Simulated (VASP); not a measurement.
## Which magnetic order does EuAl2Ge2 take?

Aim: compare collinear orders of EuAl2Ge2. The start is a cell from a database of measured crystal structures.

Program: VASP 6.6.1. Level of theory: PBE, DFT+U (Eu f 6 eV), spin-polarised, from parallel moments; plane waves and PAW (Eu, Al, Ge_d), in the first sound run; inputs show where later runs differ. Results are calculated unless marked as measured.

### 1. Starting point

Symmetry: P-3m1, No. 164, trigonal system. The conventional cell has a = 4.214 Å, b = 4.214 Å, c = 7.320 Å, α = 90.00°, β = 90.00°, γ = 120.00°. Nearest to Eu lie 6 Ge at 3.13 Å. Nearest to Al lie 4 Ge at 2.53 to 2.71 Å. Nearest to Ge lie 4 Al at 2.53 to 2.71 Å and 3 Eu at 3.13 Å. Farther neighbours are not listed.

Coordinates:

```cif
data_structure
_symmetry_space_group_name_H-M 'P-3m1'
_symmetry_Int_Tables_number 164
_cell_length_a 4.2140
_cell_length_b 4.2140
_cell_length_c 7.3200
_cell_angle_alpha 90.000
_cell_angle_beta 90.000
_cell_angle_gamma 120.000
_cell_volume 112.57
loop_
_atom_site_label
_atom_site_type_symbol
_atom_site_symmetry_multiplicity
_atom_site_Wyckoff_symbol
_atom_site_fract_x
_atom_site_fract_y
_atom_site_fract_z
_atom_site_occupancy
Eu1 Eu 1 a 0.00000 0.00000 0.00000 1
Al1 Al 2 d 0.33333 0.66667 0.63830 1
Ge1 Ge 2 d 0.33333 0.66667 0.26840 1
```

### 2. Magnetic order, 5 atoms, start order ferro

Each run starts from other signs of the moments at the same geometry and cutoff; gentle mixing helps it keep them. Any wave vector in a name is a fraction of the reciprocal vectors of the first cell as typed.

INCAR reads:

```
SYSTEM = EuAl2Ge2
PREC = Accurate
ENCUT = 420
EDIFF = 1E-06
NELM = 150
ISMEAR = -1
SIGMA = 0.05
LREAL = .FALSE.
ALGO = Normal
GGA = PE
NBANDS = 33
ISPIN = 2
MAGMOM = 7 0 0 0 0
LDAU = .TRUE.
LDAUTYPE = 2
LDAUL = 3 -1 -1
LDAUU = 6 0 0
LDAUJ = 0 0 0
LDAUPRINT = 1
LASPH = .TRUE.
LMAXMIX = 6
AMIX = 0.2
BMIX = 1E-04
AMIX_MAG = 0.8
BMIX_MAG = 1E-04
LORBIT = 11
LWAVE = .FALSE.
LCHARG = .TRUE.
KPAR = 4
```

POSCAR reads:

```
EuAl2Ge2
1.0
    4.2140000000      0.0000000000      0.0000000000
   -2.1070000000      3.6494310515      0.0000000000
    0.0000000000      0.0000000000      7.3200000000
Eu Al Ge
1 2 2
Direct
    0.0000000000      0.0000000000      0.0000000000
    0.3333333333      0.6666666667      0.6383000000
    0.6666666667      0.3333333333      0.3617000000
    0.3333333333      0.6666666667      0.2684000000
    0.6666666667      0.3333333333      0.7316000000
```

KPOINTS reads:

```
Automatic mesh
0
Gamma
10 10 6
0 0 0
```

PAW data sets: Eu, Al and Ge_d (PBE family, release 64).

Started as:

```console
mpirun -np 4 vasp_std
```

Output:

```text
[banner, memory and clock lines left out]
running    4 mpi-ranks, on    1 nodes
 distrk:  each k-point on    1 cores,    4 groups
 distr:  one band on    1 cores,    1 groups

 POSCAR found type information on POSCAR EuAlGe
 POSCAR found :  3 types and       5 ions
 LDA part: xc-table for (Slater+PW92), standard interpolation
 POSCAR, INCAR and KPOINTS ok, starting setup
 FFT: planning ... GRIDC
 FFT: planning ... GRID_SOFT
 FFT: planning ... GRID
 WAVECAR not read
 entering main loop
       N       E                     dE             d eps       ncg     rms          rms(c)
DAV:   1     0.381726428073E+03    0.38173E+03   -0.20088E+04 12744   0.444E+03
DAV:   2     0.641643798613E+02   -0.31756E+03   -0.28865E+03 12106   0.684E+02
DAV:   3    -0.161199820292E+02   -0.80284E+02   -0.78889E+02 12563   0.218E+02
DAV:   4    -0.229773302567E+02   -0.68573E+01   -0.67982E+01 16927   0.650E+01
DAV:   5    -0.235509380344E+02   -0.57361E+00   -0.57238E+00 18022   0.151E+01    0.326E+01
DAV:   6    -0.293208045498E+02   -0.57699E+01   -0.15772E+00 15530   0.203E+01    0.173E+01
DAV:   7    -0.293116069144E+02    0.91976E-02   -0.14335E+00 15318   0.224E+01    0.126E+01
DAV:   8    -0.292948954752E+02    0.16711E-01   -0.29690E-01 17582   0.852E+00    0.927E+00
DAV:   9    -0.292850614585E+02    0.98340E-02   -0.71771E-02 16344   0.207E+00    0.536E+00
DAV:  10    -0.292862255831E+02   -0.11641E-02   -0.24623E-02 15376   0.184E+00    0.319E+00
DAV:  11    -0.292868307613E+02   -0.60518E-03   -0.15341E-02 16456   0.210E+00    0.962E-01
DAV:  12    -0.292848347025E+02    0.19961E-02   -0.54335E-03 15296   0.114E+00    0.703E-01
DAV:  13    -0.292849127289E+02   -0.78026E-04   -0.91123E-04 15979   0.180E-01    0.655E-01
DAV:  14    -0.292849251883E+02   -0.12459E-04   -0.18278E-04 15104   0.830E-02    0.683E-01
DAV:  15    -0.292849305088E+02   -0.53205E-05   -0.65946E-05 16039   0.109E-01    0.746E-01
DAV:  16    -0.292847381311E+02    0.19238E-03   -0.28664E-04 15063   0.258E-01    0.713E-01
DAV:  17    -0.292847117911E+02    0.26340E-04   -0.17813E-04 16088   0.200E-01    0.665E-01
DAV:  18    -0.292847142732E+02   -0.24821E-05   -0.52531E-05 13792   0.360E-02    0.652E-01
DAV:  19    -0.292847206899E+02   -0.64167E-05   -0.88005E-06 13360   0.341E-02    0.804E-01
DAV:  20    -0.292847085707E+02    0.12119E-04   -0.42017E-05 16487   0.770E-02    0.374E-01
DAV:  21    -0.292847021688E+02    0.64019E-05   -0.23732E-05 15405   0.692E-02    0.299E-01
DAV:  22    -0.292847015459E+02    0.62288E-06   -0.35467E-06 10488   0.176E-02
   1 F= -.29284702E+02 E0= -.29282081E+02  d E =-.524032E-02  mag=     7.0159
```

The job ended after 2.6 min (4 MPI ranks of AMD EPYC 7R43, shared host; peak memory 1.8 GiB; 10 min of CPU time).

Lines that name or quote the potential files are left out of all logs, and their timing lines are given in words.

Parts of OUTCAR (step 2):

```text
ion  position               nearest neighbor table
   1  0.000  0.000  0.000-   4 3.13   5 3.13   4 3.13   5 3.13   5 3.13   4 3.13
   2  0.333  0.667  0.638-   5 2.53   5 2.53   5 2.53   4 2.71   3 3.17   3 3.17   3 3.17
   3  0.667  0.333  0.362-   4 2.53   4 2.53   4 2.53   5 2.71   2 3.17   2 3.17   2 3.17
   4  0.333  0.667  0.268-   3 2.53   3 2.53   3 2.53   2 2.71   1 3.13   1 3.13   1 3.13
   5  0.667  0.333  0.732-   2 2.53   2 2.53   2 2.53   3 2.71   1 3.13   1 3.13   1 3.13

  LATTYP: Found a hexagonal cell.
 ALAT       =     4.2140000000
 C/A-ratio  =     1.7370669198

 Subroutine GETGRP returns: Found 12 space group operations
 (whereof 12 operations were pure point group operations)

The static configuration has the point symmetry D_3d.

 Found     72 irreducible k-points:

   k-points           NKPTS =     72   k-points in BZ     NKDIM =     72   number of bands    NBANDS=     33

   dimension x,y,z NGX =    28 NGY =   28 NGZ =   50
   dimension x,y,z NGXF=    56 NGYF=   56 NGZF=  100

   ENCUT  =  420.0 eV  30.87 Ry    5.56 a.u.   7.04  7.04 12.23*2*pi/ulx,y,z

   NELECT =      51.0000    total number of electrons

 k-points in reciprocal lattice and weights: Automatic mesh
   0.00000000  0.00000000  0.00000000       0.002
   0.10000000  0.00000000  0.00000000       0.010
   0.20000000  0.00000000  0.00000000       0.010
   0.30000000  0.00000000  0.00000000       0.010
   0.40000000  0.00000000  0.00000000       0.010
   0.50000000  0.00000000  0.00000000       0.005
   0.10000000  0.10000000  0.00000000       0.010
   0.20000000  0.10000000  0.00000000       0.020
   0.30000000  0.10000000  0.00000000       0.020
[...]
0.40000000  0.20000000  0.50000000       0.010
   0.30000000  0.30000000  0.50000000       0.010

atom =   1  type =  1  l = 3

 onsite density matrix

spin component  1

  0.9719 -0.0000 -0.0000 -0.0009 -0.0000 -0.0000 -0.0000
 -0.0000  0.9710 -0.0000 -0.0000  0.0028  0.0000 -0.0000
 -0.0000 -0.0000  0.9709 -0.0000  0.0000  0.0028  0.0000
 -0.0009 -0.0000 -0.0000  0.9739  0.0000 -0.0000 -0.0000
 -0.0000  0.0028  0.0000  0.0000  0.9709 -0.0000 -0.0000
 -0.0000  0.0000  0.0028 -0.0000 -0.0000  0.9710  0.0000
 -0.0000 -0.0000  0.0000 -0.0000 -0.0000  0.0000  0.9755

spin component  2

  0.0008  0.0000 -0.0000  0.0006 -0.0000 -0.0000 -0.0000
  0.0000  0.0018 -0.0000  0.0000 -0.0002  0.0000  0.0000
 -0.0000 -0.0000  0.0009 -0.0000 -0.0000 -0.0002  0.0000
  0.0006  0.0000 -0.0000  0.0008 -0.0000 -0.0000 -0.0000
 -0.0000 -0.0002 -0.0000 -0.0000  0.0009 -0.0000 -0.0000
 -0.0000  0.0000 -0.0002 -0.0000 -0.0000  0.0018  0.0000
 -0.0000  0.0000  0.0000 -0.0000 -0.0000  0.0000  0.0005

 occupancies and eigenvectors

  o =  0.0002  v =  0.0000  0.0000  0.0000  0.0000  0.0000  0.0000  0.0000  0.7135  0.0000  0.0000 -0.7006  0.0000 -0.0000 -0.0000      0.0000  0.0000  0.0000  0.0000  0.0000  0.0000  0.0000  0.0000  0.0000  0.0000  0.0000  0.0000  0.0000  0.0000
  o =  0.0005  v =  0.0000  0.0000  0.0000  0.0000  0.0000  0.0000  0.0000 -0.0000 -0.0000  0.0000  0.0000 -0.0000  0.0000 -1.0000      0.0000  0.0000  0.0000  0.0000  0.0000  0.0000  0.0000  0.0000  0.0000  0.0000  0.0000  0.0000  0.0000  0.0000
  o =  0.0009  v =  0.0000  0.0000  0.0000  0.0000  0.0000  0.0000  0.0000  0.0000 -0.0000  0.9718  0.0000 -0.0001  0.2357  0.0000      0.0000  0.0000  0.0000  0.0000  0.0000  0.0000  0.0000  0.0000  0.0000  0.0000  0.0000  0.0000  0.0000  0.0000
  o =  0.0009  v =  0.0000  0.0000  0.0000  0.0000  0.0000  0.0000  0.0000  0.0000 -0.2357 -0.0001 -0.0000 -0.9718 -0.0000  0.0000      0.0000  0.0000  0.0000  0.0000  0.0000  0.0000  0.0000  0.0000  0.0000  0.0000  0.0000  0.0000  0.0000  0.0000
  o =  0.0015  v =  0.0000  0.0000  0.0000  0.0000  0.0000  0.0000  0.0000 -0.7006  0.0000  0.0000 -0.7135  0.0000 -0.0000  0.0000      0.0000  0.0000  0.0000  0.0000  0.0000  0.0000  0.0000  0.0000  0.0000  0.0000  0.0000  0.0000  0.0000  0.0000
  o =  0.0019  v =  0.0000  0.0000  0.0000  0.0000  0.0000  0.0000  0.0000  0.0000  0.0204  0.2357  0.0000 -0.0049 -0.9716  0.0000      0.0000  0.0000  0.0000  0.0000  0.0000  0.0000  0.0000  0.0000  0.0000  0.0000  0.0000  0.0000  0.0000  0.0000
  o =  0.0019  v =  0.0000  0.0000  0.0000  0.0000  0.0000  0.0000  0.0000 -0.0000  0.9716 -0.0049 -0.0000 -0.2357  0.0204  0.0000      0.0000  0.0000  0.0000  0.0000  0.0000  0.0000  0.0000  0.0000  0.0000  0.0000  0.0000  0.0000  0.0000  0.0000
  o =  0.9682  v =  0.0000 -0.0000  0.7123 -0.0000  0.0000 -0.7018  0.0000  0.0000  0.0000  0.0000  0.0000  0.0000  0.0000  0.0000      0.0000  0.0000  0.0000  0.0000  0.0000  0.0000  0.0000  0.0000  0.0000  0.0000  0.0000  0.0000  0.0000  0.0000
  o =  0.9682  v =  0.0000 -0.7018 -0.0000  0.0000  0.7123  0.0000  0.0000  0.0000  0.0000  0.0000  0.0000  0.0000  0.0000  0.0000      0.0000  0.0000  0.0000  0.0000  0.0000  0.0000  0.0000  0.0000  0.0000  0.0000  0.0000  0.0000  0.0000  0.0000
  o =  0.9715  v =  0.9340 -0.0000  0.0000  0.3572 -0.0000  0.0000  0.0000  0.0000  0.0000  0.0000  0.0000  0.0000  0.0000  0.0000      0.0000  0.0000  0.0000  0.0000  0.0000  0.0000  0.0000  0.0000  0.0000  0.0000  0.0000  0.0000  0.0000  0.0000
  o =  0.9737  v =  0.0000 -0.0000 -0.7018 -0.0000 -0.0000 -0.7123 -0.0000  0.0000  0.0000  0.0000  0.0000  0.0000  0.0000  0.0000      0.0000  0.0000  0.0000  0.0000  0.0000  0.0000  0.0000  0.0000  0.0000  0.0000  0.0000  0.0000  0.0000  0.0000
  o =  0.9737  v = -0.0000 -0.7123  0.0000  0.0000 -0.7018  0.0000 -0.0000  0.0000  0.0000  0.0000  0.0000  0.0000  0.0000  0.0000      0.0000  0.0000  0.0000  0.0000  0.0000  0.0000  0.0000  0.0000  0.0000  0.0000  0.0000  0.0000  0.0000  0.0000
  o =  0.9743  v =  0.3572 -0.0000  0.0000 -0.9340 -0.0000  0.0000 -0.0000  0.0000  0.0000  0.0000  0.0000  0.0000  0.0000  0.0000      0.0000  0.0000  0.0000  0.0000  0.0000  0.0000  0.0000  0.0000  0.0000  0.0000  0.0000  0.0000  0.0000  0.0000
  o =  0.9755  v =  0.0000  0.0000 -0.0000  0.0000  0.0000 -0.0000 -1.0000  0.0000  0.0000  0.0000  0.0000  0.0000  0.0000  0.0000      0.0000  0.0000  0.0000  0.0000  0.0000  0.0000  0.0000  0.0000  0.0000  0.0000  0.0000  0.0000  0.0000  0.0000

 average (electrostatic) potential at core
       1 -36.0892       2 -75.8828       3 -75.8828       4 -73.5820       5 -73.5820

 E-fermi :   4.9582

 spin component 1
 k-point     1 :       0.0000    0.0000    0.0000
  band No.  band energies     occupation
    ...
     22       3.5815      1.00000
     23       3.6557      1.00000
     24       3.7305      1.00000
     25       3.7305      1.00000
     26       3.7882      1.00000
     27       4.9887      0.35182
     28       5.3571      0.00034
     29       5.3571      0.00034
     30       5.9040      0.00000
     31       5.9416      0.00000
    ...

 k-point     2 :       0.1000    0.0000    0.0000
  band No.  band energies     occupation
    ...
     23       3.6808      1.00000
     24       3.7386      1.00000
     25       3.7517      1.00000
     26       3.8143      1.00000
     27       4.4516      0.99996
     28       5.0113      0.25683
     29       5.1782      0.01211
     30       5.9476      0.00000
     31       6.2409      0.00000
     32       7.0911      0.00000
    ...

 k-point     3 :       0.2000    0.0000    0.0000
  band No.  band energies     occupation
    ...
     25       3.7398      1.00000
     26       3.8440      1.00000
     27       3.8916      1.00000
     28       4.4644      0.99995
     29       4.7435      0.98652
     30       5.6357      0.00000
     31       6.7448      0.00000
     32       7.1232      0.00000
     33       7.6765      0.00000

 k-point     4 :       0.3000    0.0000    0.0000
  band No.  band energies     occupation
    ...
     25       3.7228      1.00000
     26       3.7947      1.00000
     27       3.8445      1.00000
     28       4.0482      1.00000
     29       4.1766      1.00000
     30       5.1498      0.02119
     31       6.8708      0.00000
     32       7.4983      0.00000
     33       7.8972      0.00000

 k-point     5 :       0.4000    0.0000    0.0000
  band No.  band energies     occupation
    ...
     26       3.7688      1.00000
     27       3.7922      1.00000
     28       3.8525      1.00000
     29       3.8879      1.00000
     30       4.8005      0.95902
     31       6.8604      0.00000
     32       7.6093      0.00000
     33       8.1283      0.00000

 k-point     6 :       0.5000    0.0000    0.0000
  band No.  band energies     occupation
    ...
     26       3.7562      1.00000
     27       3.7645      1.00000
     28       3.8056      1.00000
     29       3.8749      1.00000
     30       4.6680      0.99699
     31       6.8663      0.00000
     32       7.4430      0.00000
     33       8.3185      0.00000

  Total        1.1303737      1.1303737     -0.3504743     -0.0000000     -0.0000000     -0.0000000
  in kB       16.0879927     16.0879927     -4.9881094     -0.0000000     -0.0000000     -0.0000000
  external PRESSURE =       9.0626253 kB  Pullay stress =       0.0000000 kB

  energy-cutoff  :      420.00
  volume of cell :      112.57
      direct lattice vectors                 reciprocal lattice vectors
     4.214000000  0.000000000  0.000000000     0.237304224  0.137007658  0.000000000
    -2.107000000  3.649431052  0.000000000     0.000000000  0.274015315  0.000000000
     0.000000000  0.000000000  7.320000000     0.000000000  0.000000000  0.136612022

 POSITION                                       TOTAL-FORCE (eV/Angst)
 -----------------------------------------------------------------------------------
      0.00000      0.00000      0.00000        -0.000000      0.000000      0.000000
     -0.00000      2.43295      4.67236        -0.000000      0.000000     -0.420679
      2.10700      1.21648      2.64764         0.000000     -0.000000      0.420679
     -0.00000      2.43295      1.96469         0.000000     -0.000000      0.016351
      2.10700      1.21648      5.35531        -0.000000      0.000000     -0.016351
 -----------------------------------------------------------------------------------
    total drift:                                0.000000     -0.000000      0.000000

  FREE ENERGIE OF THE ION-ELECTRON SYSTEM (eV)
  ---------------------------------------------------
  free  energy   TOTEN  =       -29.2847015459 eV

  energy  without entropy=      -29.2794612307  energy(sigma->0) =      -29.28208139

 total charge
# of ion       s       p       d       f       tot
--------------------------------------------------
    1        2.036   5.765   0.303   6.804  14.908
    2        0.405   0.350   0.000   0.000   0.754
    3        0.405   0.350   0.000   0.000   0.754
    4        1.131   1.369   9.985   0.000  12.485
    5        1.131   1.369   9.985   0.000  12.485
--------------------------------------------------
tot          5.107   9.203  20.274   6.804  41.388

 magnetization (x)
# of ion       s       p       d       f       tot
--------------------------------------------------
    1       -0.013  -0.114   0.062   6.790   6.725
    2       -0.002  -0.004   0.000   0.000  -0.006
    3       -0.002  -0.004   0.000   0.000  -0.006
    4       -0.006  -0.022   0.002   0.000  -0.026
    5       -0.006  -0.022   0.002   0.000  -0.026
--------------------------------------------------
tot         -0.029  -0.167   0.067   6.790   6.662

[... 6 further parts left out ...]
```

The cell holds one magnetic atom, so no antiferromagnetic order fits into it.

Numbers from this step:

```
electronic cycles                                 : 22
electrons                                         : 51
free energy (TOTEN)                               : -29.28 eV
energy at zero smearing                           : -29.28 eV
Fermi energy                                      : 4.958 eV
moment of the cell, from the last line of the log : 7.016 μB
metallic                                          : yes
```

Spin moment in the PAW sphere by atom:

```tsv
atom	spin moment in the PAW sphere (μB)
Eu1	6.72
Al2	-0.01
Al3	-0.01
Ge4	-0.03
Ge5	-0.03
```

Force by atom:

```tsv
atom	x (eV/Å)	y (eV/Å)	z (eV/Å)	size
Eu1	0.000	0.000	0.000	0.000
Al2	0.000	0.000	-0.421	0.421
Al3	0.000	0.000	0.421	0.421
Ge4	0.000	0.000	0.016	0.016
Ge5	0.000	0.000	-0.016	0.016
```

Spin density in the ac plane at fractional y = 0.333, with atoms of Al and Ge within 0.2 Å of it.

Ten even steps from '_' (-0.98 × 1e-2 e/Å³) to '@' (3.96 × 1e-2 e/Å³), each cell a mean:
```
++##%%##++==--::::::::::--==
==++**++==----::::..::::::--
--======----::....__....::::
::--------::....________..::
::::::::::::..____..____....
::::::::::....__::--::......
..::::::........::--::......
....::::..........::........
....::......................
....::......................
............................
............................
............................
............................
............................
............................
....::......................
..::::::....................
::::::::::::::::::::::::::::
::::--::::::::::::::::::::::
----==----::::::::::::::::::
==++++++==----::::::::::----
++##%%##++==----::::::------
++%%@@%%**==----::::::::--==
```
Columns run along a (4.2 Å), rows up along c (7.3 Å). Atoms in or near the plane, at fractional coordinates: Al at (0.67, 0.36), Ge at (0.67, 0.73).

Valence density in the ac plane at fractional y = 0.333, with atoms of Al and Ge within 0.2 Å of it. It is the smooth field of the valence electrons, not physical close to the nuclei.

Ten steps, logarithmic in the rise over the least value, from '_' (0 e/Å³) to '@' (16 e/Å³), each cell a mean:
```
..........__________________
..........____..........____
__________......::::::......
..________....::--====--::..
..______....::==##%%##++::..
..........::::**%%@@@@##--::
..........::--**%%@@@@##==::
............::++##%%%%++--::
............::--==++++--::..
..______......::::::::::....
__________........::::......
____________................
__________..................
..______..........____......
................______......
................______......
..................__........
............................
............................
..............____________..
..........__________________
..........__________________
..........__________________
....::....__________________
```
Columns run along a (4.2 Å), rows up along c (7.3 Å). Atoms in or near the plane, at fractional coordinates: Al at (0.67, 0.36), Ge at (0.67, 0.73).

The largest moment at the end is 6.72 μB, and the moments of the cell sum to 7.02 μB.

(Part 1 of 3 ends here.)

[Lines on the potential files, build, host, timing and source positions are cut from VASP's logs without a mark.]

[Logs are printed without paths, hosts, clocks, repeated set-up lines and the standing remarks that a program may print on its own settings, such as how far it seeks lower states.]

[Hosts, paths, dates, database ids (printed as entryN), source tags and the programs' standing remarks are cut or masked in the printed files.]

[Runs that stopped without an error message from VASP are left out.]

[In band tables of VASP the shares of atoms and orbitals are scaled to a sum of 1 inside the atoms' spheres.]
